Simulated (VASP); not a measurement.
# LaAs (Fm-3m) in VASP: a series of runs

Runs on LaAs. Level: PBEsol. Tasks: single point.

All numbers are computed with VASP 6.6.1; they aren't measurements. Logs are shortened: lines on timing, memory, paths and dates and some standing lists are left out, and cuts for length are marked.

## 1. The cell of the first run

Symmetry: Fm-3m, No. 225, cubic system. The conventional cell has a = 5.228 Å, b = 5.228 Å, c = 5.228 Å, α = 90.00°, β = 90.00°, γ = 90.00°. La (site symmetry m-3m) has 6 As at 2.61 Å within 3.4 Å. Within 3.4 Å of As (site symmetry m-3m) lie 6 La at 2.61 Å.

## 2. Single point, PBEsol (17.86 Å³/atom)

Contents of INCAR:

```
SYSTEM = LaAs
  PREC = Accurate
  ENCUT = 520
  EDIFF = 1E-7
  ISMEAR = -1
  SIGMA = 0.05
  LREAL = .FALSE.
  LASPH = .TRUE.
  NELM = 100
  ALGO = Normal
  ISIF = 2
  LWAVE = .FALSE.
  LCHARG = .FALSE.
  GGA = PS
  NBANDS = 15
```

Contents of KPOINTS:

```
Automatic mesh
0
G
  10 10 10
  0 0 0
```

Contents of POSCAR:

```
LaAs
1.0
    0.0000000000      2.6138691822      2.6138691822
    2.6138691822      0.0000000000      2.6138691822
    2.6138691822      2.6138691822      0.0000000000
La As
1 1
Direct
    0.0000000000      0.0000000000      0.0000000000
    0.5000000000      0.5000000000      0.5000000000
```

Potentials or basis: VASP PAW PBE potentials, release 64 (La, As).

Launch:

```
$ cat potpaw_PBE.64/La/POTCAR potpaw_PBE.64/As/POTCAR > POTCAR
$ mpirun -np 1 vasp_std > vasp.out
```

OUTCAR:

```text
SYSTEM = LaAs
   PREC = Accurate
   ENCUT = 520
   EDIFF = 1E-7
   ISMEAR = -1
   LREAL = .FALSE.
   LASPH = .TRUE.
   NELM = 100
   ISIF = 2
   GGA = PS

 ion  position               nearest neighbor table
   1  0.000  0.000  0.000-   2 2.61   2 2.61   2 2.61   2 2.61   2 2.61   2 2.61
   2  0.500  0.500  0.500-   1 2.61   1 2.61   1 2.61   1 2.61   1 2.61   1 2.61

  LATTYP: Found a face centered cubic cell.
 ALAT       =     5.2277383644

  Lattice vectors:

 A1 = (   0.0000000000,   2.6138691822,   2.6138691822)
 A2 = (   2.6138691822,   0.0000000000,   2.6138691822)
 A3 = (   2.6138691822,   2.6138691822,   0.0000000000)

Analysis of symmetry for initial positions (statically):
=====================================================================
 Subroutine PRICEL returns:
 Original cell was already a primitive cell.

 Routine SETGRP: Setting up the symmetry group for a
 face centered cubic supercell.

 Subroutine GETGRP returns: Found 48 space group operations
 (whereof 48 operations were pure point group operations)
 out of a pool of 48 trial point group operations.

The static configuration has the point symmetry O_h .

Analysis of symmetry for dynamics (positions and initial velocities):
=====================================================================
 Subroutine PRICEL returns:
 Original cell was already a primitive cell.

 Routine SETGRP: Setting up the symmetry group for a
 face centered cubic supercell.

 Subroutine GETGRP returns: Found 48 space group operations
 (whereof 48 operations were pure point group operations)
 out of a pool of 48 trial point group operations.

The dynamic configuration has the point symmetry O_h .

 Subroutine INISYM returns: Found 48 space group operations
 (whereof 48 operations are pure point group operations),
 and found     1 'primitive' translations

----------------------------------------------------------------------------------------

                                     Primitive cell

  volume of cell :      35.7175

  direct lattice vectors                    reciprocal lattice vectors
     0.000000000  2.613869182  2.613869182    -0.191287308  0.191287308  0.191287308
     2.613869182  0.000000000  2.613869182     0.191287308 -0.191287308  0.191287308
     2.613869182  2.613869182  0.000000000     0.191287308  0.191287308 -0.191287308

  length of vectors
     3.696569248  3.696569248  3.696569248     0.331319337  0.331319337  0.331319337

  position of ions in fractional coordinates (direct lattice)
     0.000000000  0.000000000  0.000000000
     0.500000000  0.500000000  0.500000000

  ion indices of the primitive-cell ions
   primitive index   ion index
                 1           1
                 2           2

----------------------------------------------------------------------------------------

 KPOINTS: Automatic mesh

Automatic generation of k-mesh.
 Grid dimensions read from file:
 generate k-points for:   10   10   10

 Generating k-lattice:

  Cartesian coordinates                     Fractional coordinates (reciprocal lattice)
    -0.019128731  0.019128731  0.019128731     0.100000000  0.000000000  0.000000000
     0.019128731 -0.019128731  0.019128731     0.000000000  0.100000000  0.000000000
     0.019128731  0.019128731 -0.019128731     0.000000000  0.000000000  0.100000000

  Length of vectors
     0.033131934  0.033131934  0.033131934

  Shift w.r.t. Gamma in fractional coordinates (k-lattice)
     0.000000000  0.000000000  0.000000000

 Subroutine IBZKPT returns following result:
 ===========================================

 Found     47 irreducible k-points:

 Following reciprocal coordinates:
            Coordinates               Weight
  0.000000  0.000000  0.000000      1.000000
  0.100000  0.000000  0.000000      8.000000
  0.200000  0.000000  0.000000      8.000000
  0.300000  0.000000  0.000000      8.000000
  0.400000  0.000000  0.000000      8.000000
  0.500000  0.000000  0.000000      4.000000
[... 16 lines left out ...]
  0.300000  0.300000  0.000000      6.000000
  0.400000  0.300000  0.000000     24.000000
 [... further k-points ...]
   k-points           NKPTS =     47   k-points in BZ     NKDIM =     47   number of bands    NBANDS=     15
   number of dos      NEDOS =    301   number of ions     NIONS =      2
   total plane-waves  NPLWV =  21952
   dimension x,y,z NGX =    28 NGY =   28 NGZ =   28
   dimension x,y,z NGXF=    56 NGYF=   56 NGZF=   56
   ions per type =               1   1
   NGX,Y,Z   is equivalent  to a cutoff of  12.59, 12.59, 12.59 a.u.
   NGXF,Y,Z  is equivalent  to a cutoff of  25.18, 25.18, 25.18 a.u.
 SYSTEM =  LaAs
   PREC   = accura    normal or accurate (medium, high low for compatibility)
   ISTART =      0    job   : 0-new  1-cont  2-samecut
   ICHARG =      2    charge: 1-file 2-atom 10-const
   ISPIN  =      1    spin polarized calculation?
   LNONCOLLINEAR =      F non collinear calculations
   LSORBIT =      F    spin-orbit coupling
   LASPH  =      T    aspherical Exc in radial PAW
   ENCUT  =  520.0 eV  38.22 Ry    6.18 a.u.   6.87  6.87  6.87*2*pi/ulx,y,z
   NELM   =    100;   NELMIN=  2; NELMDL= -5     # of ELM steps
   EDIFF  = 0.1E-06   stopping-criterion for ELM
   LREAL  =      F    real-space projection
   EDIFFG = 0.1E-05   stopping-criterion for IOM
   NSW    =      0    number of steps for IOM
   IBRION =     -1    ionic relax: 0-MD 1-quasi-New 2-CG
   NFREE  =      0    steps in history (QN), initial steepest desc. (CG)
   ISIF   =      2    stress and relaxation
   ISYM   =      2    0-nonsym 1-usesym 2-fastsym
   POTIM  = 0.5000    time-step for ionic-motion
   TEBEG  =    0.0;   TEEND  =   0.0 temperature during run
   PSTRESS=    0.0 pullay stress
   NELECT =      16.0000    total number of electrons
   NUPDOWN=      -1.0000    fix difference up-down
   EMIN   =  10.00;   EMAX   =-10.00  energy-range for DOS
   EFERMI =   0.00;   METHOD = LEGACY
   ISMEAR =    -1;   SIGMA  =   0.05  broadening in eV -4-tet -1-fermi 0-gaus
   EFERMI_NEDOS =   21; number of points for ismear=-14 and -15
   IALGO  =     38    algorithm
   IMIX   =      4    mixing-type and parameters
     AMIX     =   0.40;   BMIX     =  1.00
     AMIX_MAG =   1.60;   BMIX_MAG =  1.00
  volume/ion in A,a.u.               =      17.86       120.52
  Fermi-wavevector in a.u.,A,eV,Ry     =   1.252625  2.367117 21.348476  1.569069
  Thomas-Fermi vector in A             =   2.386516
   LORBIT       =      0    0 simple, 1 ext, 2 COOP (PROOUT), +10 PAW based schemes
   GGA     = PS    functional components
   LHFCALC =     F    Hartree Fock is set to
   AEXX    =    0.0000 exact exchange contribution
   IVDW    =     0    specifies the selected vdW correction
   LEPSILON=     F    determine dielectric tensor
   LRPA    =     F    only Hartree local field effects (RPA)
 non-spin polarized calculation
  energy-cutoff  :      520.00
  volume of cell :       35.72
 maximum number of plane-waves:       982
   NGX = 13   NGY = 13   NGZ = 13

 number of electron      16.0000001 magnetization

 Free energy of the ion-electron system (eV)
  ---------------------------------------------------
  ext. energy  EPLUGINS =         0.00000000
  ---------------------------------------------------
  free energy    TOTEN  =        -9.76062814 eV

  energy without entropy =       -9.75518137  energy(sigma->0) =       -9.75790476

 E-fermi :  11.6042     XC(G=0): -12.0232

 val. band max:       11.5973296771   @ k =   0.4000   0.3000   0.0000
 cond. band min:      11.6098855570   @ k =   0.5000   0.4000   0.0000
 fundamental gap:      0.0125558799
 Fermi energy:        11.6042287249

 k-point     1 :       0.0000    0.0000    0.0000
  band No.  band energies     occupation
      1     -19.7039      2.00000
      2      -2.9310      2.00000
      3      -2.9310      2.00000
      4      -2.9310      2.00000
      5       0.5226      2.00000
      6      11.4052      1.96332
      7      11.4052      1.96332
      8      11.4052      1.96332
      9      12.4457      0.00000
     10      12.4457      0.00000
     11      12.4457      0.00000
     12      14.3084      0.00000
     13      14.3084      0.00000
     14      14.4544      0.00000
     15      16.4172      0.00000

 k-point     2 :       0.1000    0.0000    0.0000
  band No.  band energies     occupation
      1     -19.6687      2.00000
      2      -3.4329      2.00000
      3      -2.9413      2.00000
      4      -2.9413      2.00000
      5       1.0695      2.00000
      6      10.6596      2.00000
      7      10.7747      2.00000
      8      10.7747      2.00000
      9      12.5651      0.00000
     10      12.7048      0.00000
     11      12.7048      0.00000
     12      14.8440      0.00000
     13      14.8440      0.00000
     14      14.8891      0.00000
     15      16.4239      0.00000

 k-point     3 :       0.2000    0.0000    0.0000
  band No.  band energies     occupation
      1     -19.5743      2.00000
      2      -4.3868      2.00000
      3      -2.9675      2.00000
      4      -2.9675      2.00000
      5       2.1533      2.00000
      6       9.3847      2.00000
      7       9.7502      2.00000
      8       9.7502      2.00000
      9      12.7428      0.00000
     10      13.3138      0.00000
     11      13.3138      0.00000
     12      15.5538      0.00000
     13      15.5538      0.00000
     14      15.5959      0.00000
     15      16.4317      0.00000
[... 343 lines left out ...]
 k-point    23 :       0.3000    0.3000    0.0000
  band No.  band energies     occupation
      1     -19.3713      2.00000
      2      -4.7781      2.00000
      3      -3.5182      2.00000
      4      -3.5182      2.00000
      5       1.5945      2.00000
      6       9.1298      2.00000
      7      10.0947      2.00000
      8      11.3689      1.98210
      9      11.3689      1.98210
     10      15.0567      0.00000
     11      15.3682      0.00000
     12      15.3682      0.00000
     13      15.6622      0.00000
     14      16.0274      0.00000
     15      16.4691      0.00000

 k-point    24 :       0.4000    0.3000    0.0000
  band No.  band energies     occupation
      1     -19.2913      2.00000
      2      -5.0188      2.00000
      3      -3.7011      2.00000
      4      -3.5947      2.00000
      5       1.3165      2.00000
      6       9.6972      2.00000
      7      10.0381      2.00000
      8      11.1176      1.99988
      9      11.5973      1.06888
     10      15.3648      0.00000
     11      15.5222      0.00000
     12      15.6450      0.00000
     13      15.7576      0.00000
     14      16.1644      0.00000
     15      16.4190      0.00000

 [... further k-points ...]
[... 5 lines left out ...]
  --------------------------------------------------------------------------------------
  -------------------------------------------------------------------------------------
  Total       18.1845983     18.1845983     18.1845983      0.0000000      0.0000000     -0.0000000
  in kB      815.7043046    815.7043046    815.7043046      0.0000000      0.0000000     -0.0000000
  external PRESSURE =     815.7043046 kB  Pullay stress =       0.0000000 kB

 VOLUME and BASIS-vectors are now :
 -----------------------------------------------------------------------------
  energy-cutoff  :      520.00
  volume of cell :       35.72
      direct lattice vectors                 reciprocal lattice vectors
     0.000000000  2.613869182  2.613869182    -0.191287308  0.191287308  0.191287308
     2.613869182  0.000000000  2.613869182     0.191287308 -0.191287308  0.191287308
     2.613869182  2.613869182  0.000000000     0.191287308  0.191287308 -0.191287308

 POSITION                                       TOTAL-FORCE (eV/Angst)
 -----------------------------------------------------------------------------------
      0.00000      0.00000      0.00000        -0.000000     -0.000000      0.000000
      2.61387      2.61387      2.61387         0.000000      0.000000     -0.000000
 -----------------------------------------------------------------------------------
    total drift:                               -0.000000      0.000000      0.000000

  FREE ENERGIE OF THE ION-ELECTRON SYSTEM (eV)
  ---------------------------------------------------
  free  energy   TOTEN  =        -9.7606281400 eV

  energy  without entropy=       -9.7551813736  energy(sigma->0) =       -9.75790476
```

Wall time 30 s (1 thread of Intel Xeon Platinum 8375C at 2.90GHz (Ice Lake), shared host); peak memory 0.19 GiB.

Results:

- Free energy: -9.7606 eV
- Pressure: 81.6 GPa
- Band gap on the k mesh: zero (bands 8 and 9 overlap by 0.93 eV)

Levels at points of the mesh, in eV from the Fermi level:
```csv
k point,band 4,band 5,band 6,band 7,band 8,band 9,band 10,band 11,band 12,band 13
"(0.00, 0.00, 0.00)",-14.54,-11.08,-0.20,-0.20,-0.20,0.84,0.84,0.84,2.70,2.70
"(0.50, 0.00, 0.00)",-14.63,-7.04,-4.90,-3.45,-3.45,2.86,3.57,3.57,4.47,4.47
"(0.50, 0.50, 0.00)",-15.41,-11.48,-2.19,0.40,0.40,0.64,3.94,4.07,4.28,4.28
```

Caveat: the cell differs from its parent crystal (volume scaled by 0.6); the PAW data sets were made with another functional, which shifts forces and pressure a little; spin-orbit coupling is left out, which moves the levels of the heavy elements.

## 3. Single point, PBEsol (26.79 Å³/atom)

Contents of INCAR:

```
SYSTEM = LaAs
PREC = Accurate ; ENCUT = 520
EDIFF = 1E-6 ; ISMEAR = -1
SIGMA = 0.05 ; LREAL = .False.
LASPH = .True. ; NELM = 60
ALGO = Normal ; ISIF = 2
LWAVE = .False. ; LCHARG = .False.
GGA = PS ; NBANDS = 15
```

Contents of KPOINTS:

```
regular mesh
0
Gamma
  10 10 10
  0 0 0
```

Contents of POSCAR:

```
LaAs
1.0
    0.0000000000      2.9921332811      2.9921332811
    2.9921332811      0.0000000000      2.9921332811
    2.9921332811      2.9921332811      0.0000000000
La As
1 1
Direct
    0.0000000000      0.0000000000      0.0000000000
    0.5000000000      0.5000000000      0.5000000000
```

Potentials or basis: VASP PAW PBE potentials, release 64 (La, As).

Launch:

```
$ cat potpaw_PBE.64/La/POTCAR potpaw_PBE.64/As/POTCAR > POTCAR
$ mpirun -np 1 vasp_std > vasp.out
```

OUTCAR:

```text
SYSTEM = LaAs
   PREC = Accurate
   ENCUT = 520
   EDIFF = 1E-6
   ISMEAR = -1
   LREAL = .False.
   LASPH = .True.
   NELM = 60
   ISIF = 2
   GGA = PS

 ion  position               nearest neighbor table
   1  0.000  0.000  0.000-   2 2.99   2 2.99   2 2.99   2 2.99   2 2.99   2 2.99
   2  0.500  0.500  0.500-   1 2.99   1 2.99   1 2.99   1 2.99   1 2.99   1 2.99

  LATTYP: Found a face centered cubic cell.
 ALAT       =     5.9842665622

  Lattice vectors:

[... 616 lines left out ...]
 [... further k-points ...]

------------------------ aborting loop because EDIFF is reached ----------------------------------------

  FORCE on cell =-STRESS in cart. coord.  units (eV):
  Direction    XX          YY          ZZ          XY          YZ          ZX
  --------------------------------------------------------------------------------------
  -------------------------------------------------------------------------------------
  Total        1.7003271      1.7003271      1.7003271      0.0000000      0.0000000     -0.0000000
  in kB       50.8475758     50.8475758     50.8475758      0.0000000      0.0000000     -0.0000000
  external PRESSURE =      50.8475758 kB  Pullay stress =       0.0000000 kB

 VOLUME and BASIS-vectors are now :
 -----------------------------------------------------------------------------
  energy-cutoff  :      520.00
  volume of cell :       53.58
      direct lattice vectors                 reciprocal lattice vectors
     0.000000000  2.992133281  2.992133281    -0.167104856  0.167104856  0.167104856
     2.992133281  0.000000000  2.992133281     0.167104856 -0.167104856  0.167104856
     2.992133281  2.992133281  0.000000000     0.167104856  0.167104856 -0.167104856

 POSITION                                       TOTAL-FORCE (eV/Angst)
 -----------------------------------------------------------------------------------
      0.00000      0.00000      0.00000         0.000000      0.000000      0.000000
      2.99213      2.99213      2.99213        -0.000000      0.000000     -0.000000
 -----------------------------------------------------------------------------------
    total drift:                                0.000000     -0.000000     -0.000000

  FREE ENERGIE OF THE ION-ELECTRON SYSTEM (eV)
  ---------------------------------------------------
  free  energy   TOTEN  =       -13.4824618155 eV

  energy  without entropy=      -13.4804601867  energy(sigma->0) =      -13.48146100
```

OSZICAR:

```text
N       E                     dE             d eps       ncg     rms          rms(c)
DAV:   1     0.126128157470E+03    0.12613E+03   -0.56956E+03  1426   0.136E+03
DAV:   2    -0.160187706264E+01   -0.12773E+03   -0.11569E+03  1785   0.201E+02
DAV:   3    -0.131515618413E+02   -0.11550E+02   -0.11160E+02  2077   0.972E+01
DAV:   4    -0.136684500450E+02   -0.51689E+00   -0.51473E+00  2507   0.154E+01
DAV:   5    -0.136857740158E+02   -0.17324E-01   -0.17320E-01  1868   0.254E+00    0.353E+00
DAV:   6    -0.135032895461E+02    0.18248E+00   -0.46490E-01  2311   0.294E+00    0.215E+00
DAV:   7    -0.134816963927E+02    0.21593E-01   -0.68155E-02  2294   0.147E+00    0.886E-01
DAV:   8    -0.134814150069E+02    0.28139E-03   -0.17405E-02  2231   0.133E+00    0.162E-01
DAV:   9    -0.134820459670E+02   -0.63096E-03   -0.32702E-03  2431   0.498E-01    0.101E-01
DAV:  10    -0.134823504975E+02   -0.30453E-03   -0.11577E-03  2213   0.258E-01    0.431E-02
DAV:  11    -0.134824349654E+02   -0.84468E-04   -0.65019E-04  2593   0.202E-01    0.261E-02
DAV:  12    -0.134824409574E+02   -0.59920E-05   -0.41797E-05  1677   0.388E-02    0.264E-02
DAV:  13    -0.134824455088E+02   -0.45514E-05   -0.33726E-05  2328   0.455E-02    0.209E-02
DAV:  14    -0.134825261734E+02   -0.80665E-04   -0.68713E-04  2193   0.220E-01    0.704E-02
DAV:  15    -0.134824782261E+02    0.47947E-04   -0.10525E-04  2266   0.100E-01    0.342E-02
DAV:  16    -0.134824696108E+02    0.86153E-05   -0.14135E-05  2538   0.216E-02    0.247E-02
DAV:  17    -0.134824614195E+02    0.81913E-05   -0.24193E-05  2410   0.397E-02    0.549E-03
DAV:  18    -0.134824618155E+02   -0.39605E-06   -0.62046E-06  2489   0.169E-02
   1 F= -.13482462E+02 E0= -.13481461E+02  d E =-.200163E-02
```

Wall time 41 s (1 thread of Intel Xeon Platinum 8375C at 2.90GHz (Ice Lake), shared host); peak memory 0.21 GiB.

Results:

| Quantity | Value |
| --- | --- |
| Free energy | -13.4825 eV |
| Pressure | 5.1 GPa |
| Band gap on the k mesh | zero (bands 8 and 9 overlap by 0.30 eV) |

Caveat: the cell differs from its parent crystal (volume scaled by 0.9); the PAW data sets were made with another functional, which shifts forces and pressure a little; spin-orbit coupling is left out, which moves the levels of the heavy elements.

## 4. Single point, PBEsol (26.79 Å³/atom)

Contents of INCAR:

```
PREC = Accurate
ENCUT = 520
EDIFF = 1E-6
ISMEAR = -1
SIGMA = 0.05
LREAL = F
LASPH = T
NELM = 80
ALGO = Normal
ISIF = 2
LWAVE = F
LCHARG = F
GGA = PS
NBANDS = 15
```

Contents of KPOINTS:

```
Automatic mesh
0
Gamma
  10 10 10
```

POSCAR is that of step 3.

Launch:

```
$ cat potpaw_PBE.64/La/POTCAR potpaw_PBE.64/As/POTCAR > POTCAR
$ mpirun -np 1 vasp_std > vasp.out
```

It took 40 s on 1 thread of Intel Xeon Platinum 8375C at 2.90GHz (Ice Lake), shared host; peak memory 0.21 GiB.

Results (log left out):

- Free energy: -13.4825 eV
- Pressure: 5.1 GPa
- Band gap on the k mesh: zero (bands 8 and 9 overlap by 0.30 eV)

Levels at points of the mesh, in eV from the Fermi level:
| k point | band 5 | band 6 | band 7 | band 8 | band 9 | band 10 | band 11 | band 12 |
| --- | --- | --- | --- | --- | --- | --- | --- | --- |
| (0.00, 0.00, 0.00) | -10.05 | 0.16 | 0.16 | 0.16 | 1.62 | 1.62 | 1.62 | 2.65 |
| (0.50, 0.00, 0.00) | -8.38 | -3.39 | -1.87 | -1.87 | 2.52 | 2.91 | 2.91 | 3.24 |
| (0.50, 0.50, 0.00) | -9.69 | -0.97 | -0.37 | -0.08 | -0.08 | 3.05 | 3.09 | 3.18 |

Caveat: the cell differs from its parent crystal (volume scaled by 0.9); the PAW data sets were made with another functional, which shifts forces and pressure a little; spin-orbit coupling is left out, which moves the levels of the heavy elements.
